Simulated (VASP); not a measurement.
# InAs (Cm) in VASP: single point with PBEsol

Aim: the single point of InAs with PBEsol.

Everything below comes from runs of VASP 6.6.1. Logs are shortened: lines on timing, memory, paths and dates and some standing lists are left out, and cuts for length are marked.

### Step 1. The cell of the first run

It takes space group Cm (No. 8, monoclinic). The conventional cell has a = 7.794 Å, b = 4.131 Å, c = 7.493 Å, α = 90.00°, β = 91.64°, γ = 90.00°. Within 3.5 Å of In (site symmetry m) lie 4 As at 2.68 to 2.85 Å. In (site symmetry m) has 4 As at 2.55 to 3.02 Å within 3.4 Å. Within 3.4 Å of As (site symmetry m) lie 4 In at 2.55 to 2.85 Å. Within 3.5 Å of As (site symmetry m) lie 4 In at 2.68 to 3.02 Å.

### Step 2. Single point, PBEsol (strained and its atoms moved)

Contents of INCAR:

```
PREC = Accurate
ENCUT = 520
EDIFF = 1E-6
ISMEAR = 0
SIGMA = 0.1
LREAL = False
LASPH = True
NELM = 100
ALGO = Normal
ISIF = 2
LWAVE = False
LCHARG = False
GGA = PS
NBANDS = 26
```

Contents of KPOINTS:

```
regular mesh
0
Gamma
  10 10 6
```

Contents of POSCAR:

```
InAs
1.0
    4.4072421158      0.1592199909     -0.0560050821
   -2.0657325010      3.5779651872     -0.0000008214
   -0.0920833247     -0.0531658918      7.4924919188
In As
2 2
Direct
    0.6660880090      0.3330439995      0.5143782200
    0.3292147005      0.6646073553     -0.0309646788
    0.6869680869      0.3434840385      0.8952128788
    0.3177292036      0.6588646068      0.3723735800
```

Potentials or basis: VASP PAW PBE potentials, release 64 (In_d, As).

The run is started by

```bash
cat potpaw_PBE.64/In_d/POTCAR potpaw_PBE.64/As/POTCAR > POTCAR
mpirun -np 1 vasp_std > vasp.out
```

OUTCAR:

```text
PREC = Accurate
   ENCUT = 520
   EDIFF = 1E-6
   ISMEAR = 0
   LREAL = False
   LASPH = True
   NELM = 100
   ISIF = 2
   GGA = PS

 ion  position               nearest neighbor table
   1  0.666  0.333  0.514-   4 2.68   4 2.68   4 2.78   3 2.85
   2  0.329  0.665  0.969-   3 2.55   3 2.56   3 2.56   4 3.02
   3  0.687  0.343  0.895-   2 2.55   2 2.56   2 2.56   1 2.85
   4  0.318  0.659  0.372-   1 2.68   1 2.68   1 2.78   2 3.02

  LATTYP: Found a base centered monoclinic cell.
 ALAT       =     7.7935979896
 B/A-ratio  =     0.5301113814
 C/A-ratio  =     0.9614617506
 COS(beta)  =    -0.0285593035

  Lattice vectors:

 A1 = (   4.4072421158,   0.1592199909,  -0.0560050821)
 A2 = (   2.3415096148,   3.7371851781,  -0.0560059035)
 A3 = (  -0.0920833247,  -0.0531658918,   7.4924919188)

Analysis of symmetry for initial positions (statically):
=====================================================================
 Subroutine PRICEL returns:
 Original cell was already a primitive cell.

 Routine SETGRP: Setting up the symmetry group for a
 base centered monoclinic supercell.

 Subroutine GETGRP returns: Found  2 space group operations
 (whereof  2 operations were pure point group operations)
 out of a pool of  4 trial point group operations.

The static configuration has the point symmetry C_1h.

Analysis of symmetry for dynamics (positions and initial velocities):
=====================================================================
 Subroutine PRICEL returns:
 Original cell was already a primitive cell.

 Routine SETGRP: Setting up the symmetry group for a
 base centered monoclinic supercell.

 Subroutine GETGRP returns: Found  2 space group operations
 (whereof  2 operations were pure point group operations)
 out of a pool of  4 trial point group operations.

The dynamic configuration has the point symmetry C_1h.

 Subroutine INISYM returns: Found  2 space group operations
 (whereof  2 operations are pure point group operations),
 and found     1 'primitive' translations

----------------------------------------------------------------------------------------

                                     Primitive cell

  volume of cell :     120.5885

  direct lattice vectors                    reciprocal lattice vectors
     4.407242116  0.159219991 -0.056005082     0.222308687  0.128349567  0.003642946
    -2.065732501  3.577965187 -0.000000821    -0.009868078  0.273791147  0.001821512
    -0.092083325 -0.053165892  7.492491919     0.001661718  0.000959421  0.133494175

  length of vectors
     4.410472837  4.131474996  7.493246366     0.256725602  0.273974979  0.133507964

  position of ions in fractional coordinates (direct lattice)
     0.666088009  0.333043999  0.514378220
     0.329214701  0.664607355  0.969035321
     0.686968087  0.343484039  0.895212879
     0.317729204  0.658864607  0.372373580

  ion indices of the primitive-cell ions
   primitive index   ion index
                 1           1
                 2           2
                 3           3
                 4           4

----------------------------------------------------------------------------------------

 KPOINTS: regular mesh

Automatic generation of k-mesh.
 Grid dimensions read from file:
 generate k-points for:   10   10    6

 Generating k-lattice:

  Cartesian coordinates                     Fractional coordinates (reciprocal lattice)
     0.022230869  0.012834957  0.000364295     0.100000000  0.000000000  0.000000000
    -0.000986808  0.027379115  0.000182151    -0.000000000  0.100000000 -0.000000000
     0.000276953  0.000159903  0.022249029     0.000000000 -0.000000000  0.166666667

  Length of vectors
     0.025672560  0.027397498  0.022251327

  Shift w.r.t. Gamma in fractional coordinates (k-lattice)
     0.000000000  0.000000000  0.000000000

 Subroutine IBZKPT returns following result:
 ===========================================

 Found    172 irreducible k-points:

 Following reciprocal coordinates:
            Coordinates               Weight
  0.000000  0.000000  0.000000      1.000000
  0.100000 -0.000000  0.000000      2.000000
  0.200000 -0.000000  0.000000      2.000000
  0.300000 -0.000000  0.000000      2.000000
  0.400000 -0.000000  0.000000      2.000000
  0.500000 -0.000000  0.000000      1.000000
[... 16 lines left out ...]
 -0.000000  0.400000 -0.000000      4.000000
  0.100000  0.400000  0.000000      4.000000
 [... further k-points ...]
   k-points           NKPTS =    172   k-points in BZ     NKDIM =    172   number of bands    NBANDS=     26
   number of dos      NEDOS =    301   number of ions     NIONS =      4
   total plane-waves  NPLWV =  64512
   dimension x,y,z NGX =    36 NGY =   32 NGZ =   56
   dimension x,y,z NGXF=    72 NGYF=   64 NGZF=  112
   ions per type =               2   2
   NGX,Y,Z   is equivalent  to a cutoff of  13.57, 12.88, 12.42 a.u.
   NGXF,Y,Z  is equivalent  to a cutoff of  27.14, 25.75, 24.85 a.u.
 SYSTEM =  unknown system
   PREC   = accura    normal or accurate (medium, high low for compatibility)
   ISTART =      0    job   : 0-new  1-cont  2-samecut
   ICHARG =      2    charge: 1-file 2-atom 10-const
   ISPIN  =      1    spin polarized calculation?
   LNONCOLLINEAR =      F non collinear calculations
   LSORBIT =      F    spin-orbit coupling
   LASPH  =      T    aspherical Exc in radial PAW
   ENCUT  =  520.0 eV  38.22 Ry    6.18 a.u.   8.20  7.68 13.93*2*pi/ulx,y,z
   NELM   =    100;   NELMIN=  2; NELMDL= -5     # of ELM steps
   EDIFF  = 0.1E-05   stopping-criterion for ELM
   LREAL  =      F    real-space projection
   EDIFFG = 0.1E-04   stopping-criterion for IOM
   NSW    =      0    number of steps for IOM
   IBRION =     -1    ionic relax: 0-MD 1-quasi-New 2-CG
   NFREE  =      0    steps in history (QN), initial steepest desc. (CG)
   ISIF   =      2    stress and relaxation
   ISYM   =      2    0-nonsym 1-usesym 2-fastsym
   POTIM  = 0.5000    time-step for ionic-motion
   TEBEG  =    0.0;   TEEND  =   0.0 temperature during run
   PSTRESS=    0.0 pullay stress
   NELECT =      36.0000    total number of electrons
   NUPDOWN=      -1.0000    fix difference up-down
   EMIN   =  10.00;   EMAX   =-10.00  energy-range for DOS
   EFERMI =   0.00;   METHOD = LEGACY
   ISMEAR =     0;   SIGMA  =   0.10  broadening in eV -4-tet -1-fermi 0-gaus
   EFERMI_NEDOS =   21; number of points for ismear=-14 and -15
   IALGO  =     38    algorithm
   IMIX   =      4    mixing-type and parameters
     AMIX     =   0.40;   BMIX     =  1.00
     AMIX_MAG =   1.60;   BMIX_MAG =  1.00
  volume/ion in A,a.u.               =      30.15       203.44
  Fermi-wavevector in a.u.,A,eV,Ry     =   1.094142  2.067629 16.288169  1.197147
  Thomas-Fermi vector in A             =   2.230441
   LORBIT       =      0    0 simple, 1 ext, 2 COOP (PROOUT), +10 PAW based schemes
   GGA     = PS    functional components
   LHFCALC =     F    Hartree Fock is set to
   AEXX    =    0.0000 exact exchange contribution
   IVDW    =     0    specifies the selected vdW correction
   LEPSILON=     F    determine dielectric tensor
   LRPA    =     F    only Hartree local field effects (RPA)
 non-spin polarized calculation
 Gauss-broadening in eV      SIGMA  =   0.10
  energy-cutoff  :      520.00
  volume of cell :      120.59
 maximum number of plane-waves:      3282
 NGX is ok and might be reduce to    36
   NGX = 17   NGY = 15   NGZ = 27

 number of electron      35.9999996 magnetization

 Free energy of the ion-electron system (eV)
  ---------------------------------------------------
  ext. energy  EPLUGINS =         0.00000000
  ---------------------------------------------------
  free energy    TOTEN  =       -16.36402005 eV

  energy without entropy =      -16.36274101  energy(sigma->0) =      -16.36338053

 E-fermi :   3.9553     XC(G=0):  -8.9112

 val. band max:        3.9500494933   @ k =   0.1000  -0.0000   0.0000
 cond. band min:       3.9598053501   @ k =   0.0000   0.0000   0.3333
 fundamental gap:      0.0097558568
 Fermi energy:         3.9553133690

 k-point     1 :       0.0000    0.0000    0.0000
  band No.  band energies     occupation
      1     -11.1892      2.00000
      2     -11.1458      2.00000
      3     -11.1297      2.00000
      4     -10.9961      2.00000
      5     -10.9870      2.00000
      6     -10.3769      2.00000
[... 18 lines left out ...]
     25       8.9860      0.00000
     26      10.0372      0.00000

 k-point     2 :       0.1000   -0.0000    0.0000
  band No.  band energies     occupation
      1     -11.2013      2.00000
      2     -11.1310      2.00000
      3     -11.1245      2.00000
      4     -10.9964      2.00000
      5     -10.9891      2.00000
      6     -10.3793      2.00000
[... 18 lines left out ...]
     25       9.2031      0.00000
     26       9.7350      0.00000

 k-point     3 :       0.2000   -0.0000    0.0000
  band No.  band energies     occupation
      1     -11.2222      2.00000
      2     -11.1109      2.00000
      3     -11.1037      2.00000
      4     -10.9968      2.00000
      5     -10.9945      2.00000
      6     -10.3890      2.00000
[... 18 lines left out ...]
     25       9.2696      0.00000
     26       9.7612      0.00000

 k-point     4 :       0.3000   -0.0000    0.0000
  band No.  band energies     occupation
      1     -11.2420      2.00000
      2     -11.0943      2.00000
      3     -11.0771      2.00000
      4     -11.0004      2.00000
      5     -10.9971      2.00000
      6     -10.4044      2.00000
[... 18 lines left out ...]
     25       9.1958      0.00000
     26      10.3537      0.00000
[... 496 lines left out ...]
      1     -11.2563      2.00000
      2     -11.1160      2.00000
      3     -11.0708      2.00000
      4     -11.0122      2.00000
      5     -10.9836      2.00000
      6     -10.4066      2.00000
[... 18 lines left out ...]
     25       9.4728      0.00000
     26      10.2513      0.00000

 k-point    23 :      -0.0000    0.4000   -0.0000
  band No.  band energies     occupation
      1     -11.2885      2.00000
      2     -11.0873      2.00000
      3     -11.0521      2.00000
      4     -11.0173      2.00000
      5     -10.9816      2.00000
      6     -10.4327      2.00000
[... 18 lines left out ...]
     25       9.9971      0.00000
     26      10.9286      0.00000

 k-point    24 :       0.1000    0.4000    0.0000
  band No.  band energies     occupation
      1     -11.2899      2.00000
      2     -11.0828      2.00000
      3     -11.0491      2.00000
      4     -11.0171      2.00000
      5     -10.9833      2.00000
      6     -10.4355      2.00000
[... 18 lines left out ...]
     25      10.2363      0.00000
     26      11.4443      0.00000

 [... further k-points ...]

------------------------ aborting loop because EDIFF is reached ----------------------------------------

  FORCE on cell =-STRESS in cart. coord.  units (eV):
  Direction    XX          YY          ZZ          XY          YZ          ZX
  --------------------------------------------------------------------------------------
  -------------------------------------------------------------------------------------
  Total       -0.4815846      1.0547453     -4.9492226     -1.3304990      0.2696332      0.4670160
  in kB       -6.3984863     14.0136810    -65.7569427    -17.6774326      3.5824317      6.2049225
  external PRESSURE =     -19.3805827 kB  Pullay stress =       0.0000000 kB

 VOLUME and BASIS-vectors are now :
 -----------------------------------------------------------------------------
  energy-cutoff  :      520.00
  volume of cell :      120.59
      direct lattice vectors                 reciprocal lattice vectors
     4.407242116  0.159219991 -0.056005082     0.222308687  0.128349567  0.003642946
    -2.065732501  3.577965187 -0.000000821    -0.009868078  0.273791147  0.001821512
    -0.092083325 -0.053165892  7.492491919     0.001661718  0.000959421  0.133494175

 POSITION                                       TOTAL-FORCE (eV/Angst)
 -----------------------------------------------------------------------------------
      2.20027      1.27033      3.81667         0.131114      0.075699     -0.346143
     -0.01120      2.37884      7.24205         0.216425      0.124953      1.438761
      2.23565      1.29076      6.66890        -0.216533     -0.125015     -1.171084
      0.00498      2.38819      2.77221        -0.131006     -0.075636      0.078466
 -----------------------------------------------------------------------------------
    total drift:                               -0.000574     -0.000245      0.001829

  FREE ENERGIE OF THE ION-ELECTRON SYSTEM (eV)
  ---------------------------------------------------
  free  energy   TOTEN  =       -16.3640200543 eV

  energy  without entropy=      -16.3627410110  energy(sigma->0) =      -16.36338053
```

It took 5.2 min on 1 thread of AMD EPYC 9R45 (Zen 5), shared host; peak memory 0.55 GiB.

Results:

```yaml
Free_energy: -16.3640 eV
Pressure: -1.9 GPa
Largest_force: 1.460 eV/Å
Band_gap_on_the_k_mesh: zero (bands 18 and 19 overlap by 0.02 eV)
```

Forces in eV/Å, atoms in the order of the input:
```
In   0.131  0.076 -0.346
In   0.216  0.125  1.439
As  -0.217 -0.125 -1.171
As  -0.131 -0.076  0.078
```

Stress tensor (GPa, compression positive):
```
-0.64 -1.77  0.62
-1.77  1.40  0.36
 0.62  0.36 -6.58
```

Caveat: the cell differs from its parent crystal (strained and its atoms moved); the stress differs along the axes, from -7 to 1 GPa; semilocal functionals underestimate gaps, and a narrow one can read as zero; the PAW data sets were made with another functional, which shifts forces and pressure a little; spin-orbit coupling is left out, which moves the levels of the heavy elements.
